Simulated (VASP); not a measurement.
# SrFe2As2: what a Hubbard U does to the moments, part 2 of 2

How do the moments of SrFe2As2 change with U? The starting structure is a measured crystal structure from the Crystallography Open Database. The reference starts from antiferromagnetic moments, in one pattern that fits into this cell.

VASP 6.6.1.

Results so far: PBEsol 1.73 μB on Fe; PBEsol+U (Fe d 1 eV) 2.27 μB on Fe.

### Step 4. Run with PBEsol+U (Fe d 2 eV) (continued)

Level of this step: PBEsol, DFT+U (Fe d 2 eV), spin-polarised from an antiferromagnetic start; plane waves and PAW (Sr_sv, As, Fe) (VASP).

From OUTCAR (step 4):

```text
  Total        1.1127601      0.4058545      0.4299174      0.0000000      0.0000000      0.0000000
  in kB       18.8428413      6.8725082      7.2799753      0.0000000      0.0000000      0.0000000
  external PRESSURE =      10.9984416 kB  Pullay stress =       0.0000000 kB

 POSITION                                       TOTAL-FORCE (eV/Angst)
 -----------------------------------------------------------------------------------
      0.00000      0.00000      0.00000         0.000000     -0.000000      0.000000
      2.75875      2.78915      7.85500         0.000000     -0.000000     -0.129429
      2.75875      2.78915      4.44150         0.000000     -0.000000      0.129429
      1.37938      1.39457      3.07412        -0.000000     -0.000000      0.000000
      4.13813      4.18372      9.22237        -0.000000      0.000000     -0.000000
 -----------------------------------------------------------------------------------
    total drift:                                0.000000     -0.000000      0.000000

  FREE ENERGIE OF THE ION-ELECTRON SYSTEM (eV)
  ---------------------------------------------------
  free  energy   TOTEN  =       -29.0553820482 eV

  energy  without entropy=      -29.0561525407  energy(sigma->0) =      -29.05563888

 magnetization (x)
# of ion       s       p       d       tot
------------------------------------------
    1        0.000   0.000   0.000   0.000
    2        0.000   0.000   0.000   0.000
    3        0.000   0.000   0.000   0.000
    4        0.034   0.056   2.609   2.699
    5       -0.034  -0.056  -2.609  -2.699
--------------------------------------------------
tot          0.000   0.000   0.000   0.000

[... 2 parts as in an earlier step ...]

[... 1 further part left out ...]
[key lines of the parts left out:]
E-fermi :   5.1652
```

PBEsol+U (Fe d 2 eV): the moments inside the Fe spheres have a mean size of 2.70 μB, and the cell carries 0.00 μB, with no gap.

### Step 5. Run with PBEsol+U (Fe d 4 eV)

Against step 2 the input has LDAU = .TRUE., LDAUTYPE = 2, LDAUL = -1 -1 2, LDAUU = 0 0 4, LDAUJ = 0 0 0, LDAUPRINT = 1 and LASPH = .TRUE..

The input, INCAR:

```
SYSTEM = SrFe2As2
PREC = Accurate
ENCUT = 400
EDIFF = 1E-06
NELM = 150
ISMEAR = 1
SIGMA = 0.1
LREAL = .FALSE.
ALGO = Normal
GGA = PS
NBANDS = 26
ISPIN = 2
MAGMOM = 0 0 0 3 -3
LDAU = .TRUE.
LDAUTYPE = 2
LDAUL = -1 -1 2
LDAUU = 0 0 4
LDAUJ = 0 0 0
LDAUPRINT = 1
LASPH = .TRUE.
LMAXMIX = 4
LORBIT = 11
LWAVE = .FALSE.
LCHARG = .FALSE.
KPAR = 4
```

The input, POSCAR:

```
SrFe2As2
1.0
    0.0000000000      2.7891500000      6.1482500000
    2.7587500000      0.0000000000      6.1482500000
    2.7587500000      2.7891500000      0.0000000000
Sr As Fe
1 2 2
Direct
    0.0000000000      0.0000000000      0.0000000000
    0.6388000000      0.6388000000      0.3612000000
    0.3612000000      0.3612000000      0.6388000000
    0.2500000000      0.2500000000      0.2500000000
    0.7500000000      0.7500000000      0.7500000000
```

The input, KPOINTS:

```
Automatic mesh
0
Gamma
8 8 8
0 0 0
```

The projector-augmented-wave data sets are Sr_sv, As and Fe (PBE family, release 64).

Run with:

```console
$ mpirun -np 4 vasp_std
```

What it wrote:

```text
[... set-up lines as in an earlier step ...]
 entering main loop
       N       E                     dE             d eps       ncg     rms          rms(c)
DAV:   1     0.246866680384E+03    0.24687E+03   -0.13215E+04  9880   0.114E+03
DAV:   2    -0.751322219116E+01   -0.25438E+03   -0.24512E+03  9888   0.298E+02
DAV:   3    -0.281819766564E+02   -0.20669E+02   -0.20155E+02 12552   0.966E+01
DAV:   4    -0.291850576165E+02   -0.10031E+01   -0.99421E+00 16412   0.198E+01
[...]
DAV:  21    -0.264635584235E+02   -0.17669E-04   -0.29544E-04 16146   0.112E-01    0.647E-03
DAV:  22    -0.264635628558E+02   -0.44323E-05   -0.37104E-05 12292   0.422E-02    0.316E-03
DAV:  23    -0.264635634736E+02   -0.61778E-06   -0.78100E-06  9082   0.188E-02
   1 F= -.26463563E+02 E0= -.26463160E+02  d E =-.120926E-02  mag=     0.0000
```

Elapsed: 1.8 min, on 4 MPI ranks of AMD EPYC 9R45, shared host; peak memory 1.8 GiB; 7 min of CPU time.

OUTCAR, selected parts (step 5):

```text
  Total        3.3316137      2.7362406      2.8661461      0.0000000      0.0000000      0.0000000
  in kB       56.4156358     46.3339293     48.5336743      0.0000000      0.0000000      0.0000000
  external PRESSURE =      50.4277465 kB  Pullay stress =       0.0000000 kB

 POSITION                                       TOTAL-FORCE (eV/Angst)
 -----------------------------------------------------------------------------------
      0.00000      0.00000      0.00000         0.000000      0.000000     -0.000000
      2.75875      2.78915      7.85500         0.000000      0.000000     -0.713725
      2.75875      2.78915      4.44150         0.000000      0.000000      0.713725
      1.37938      1.39457      3.07412        -0.000000     -0.000000      0.000000
      4.13813      4.18372      9.22237         0.000000      0.000000      0.000000
 -----------------------------------------------------------------------------------
    total drift:                                0.000000     -0.000000      0.000000

  FREE ENERGIE OF THE ION-ELECTRON SYSTEM (eV)
  ---------------------------------------------------
  free  energy   TOTEN  =       -26.4635634736 eV

  energy  without entropy=      -26.4623542139  energy(sigma->0) =      -26.46316039

 magnetization (x)
# of ion       s       p       d       tot
------------------------------------------
    1        0.000   0.000   0.000   0.000
    2        0.000   0.000   0.000   0.000
    3        0.000   0.000   0.000   0.000
    4        0.038   0.062   2.941   3.041
    5       -0.038  -0.062  -2.941  -3.041
--------------------------------------------------
tot          0.000   0.000   0.000   0.000

[... 2 parts as in an earlier step ...]

[... 1 further part left out ...]
[key lines of the parts left out:]
E-fermi :   5.0932
```

PBEsol+U (Fe d 4 eV): the moments inside the Fe spheres have a mean size of 3.04 μB, and the cell carries 0.00 μB, with no gap.

### Step 6. All runs side by side

| run | mean size of the moment on Fe (μB) | cell (μB) | gap on the mesh (eV) | core minutes |
| --- | --- | --- | --- | --- |
| PBEsol | 1.73 | 0.0 | none | 5.87 |
| PBEsol+U (Fe d 1 eV) | 2.27 | 0.0 | none | 6.4 |
| PBEsol+U (Fe d 2 eV) | 2.7 | 0.0 | none | 6.13 |
| PBEsol+U (Fe d 4 eV) | 3.04 | 0.0 | none | 7.07 |

Core minutes are wall time times ranks of the run shown, on a shared host.

### Step 7. Summary of results

```
mean size of the moment on Fe, PBEsol               : 1.73 μB
mean size of the moment on Fe, PBEsol+U (Fe d 1 eV) : 2.27 μB
mean size of the moment on Fe, PBEsol+U (Fe d 2 eV) : 2.70 μB
mean size of the moment on Fe, PBEsol+U (Fe d 4 eV) : 3.04 μB
```

What this shows: In order of rising U the Fe moment is 1.73, 2.27, 2.70, 3.04 μB, and no run opens a gap in this antiferromagnetic order. DFT+U can end in one of several states, and no search among them was made. LASPH is on in some of these runs and off in others, which adds a little to the differences. Orbital moments aren't included. Experiment finds antiferromagnetic order in this phase at low temperature (arxiv:0807.2608), which need not be an order tried here. Moments are counted inside the PAW spheres, so the part between the atoms is missing from them. The magnetic order was set by hand and not searched for; longer or canted orders weren't tried. Further runs on this material are not shown.

[Lines on the potential files, build, host, timing and source positions are cut from VASP's logs without a mark.]

[Logs are printed without paths, hosts, clocks, repeated set-up lines and the standing remarks that a program may print on its own settings, such as how far it seeks lower states.]

[Hosts, paths, dates, database ids (printed as entryN), source tags and the programs' standing remarks are cut or masked in the printed files.]
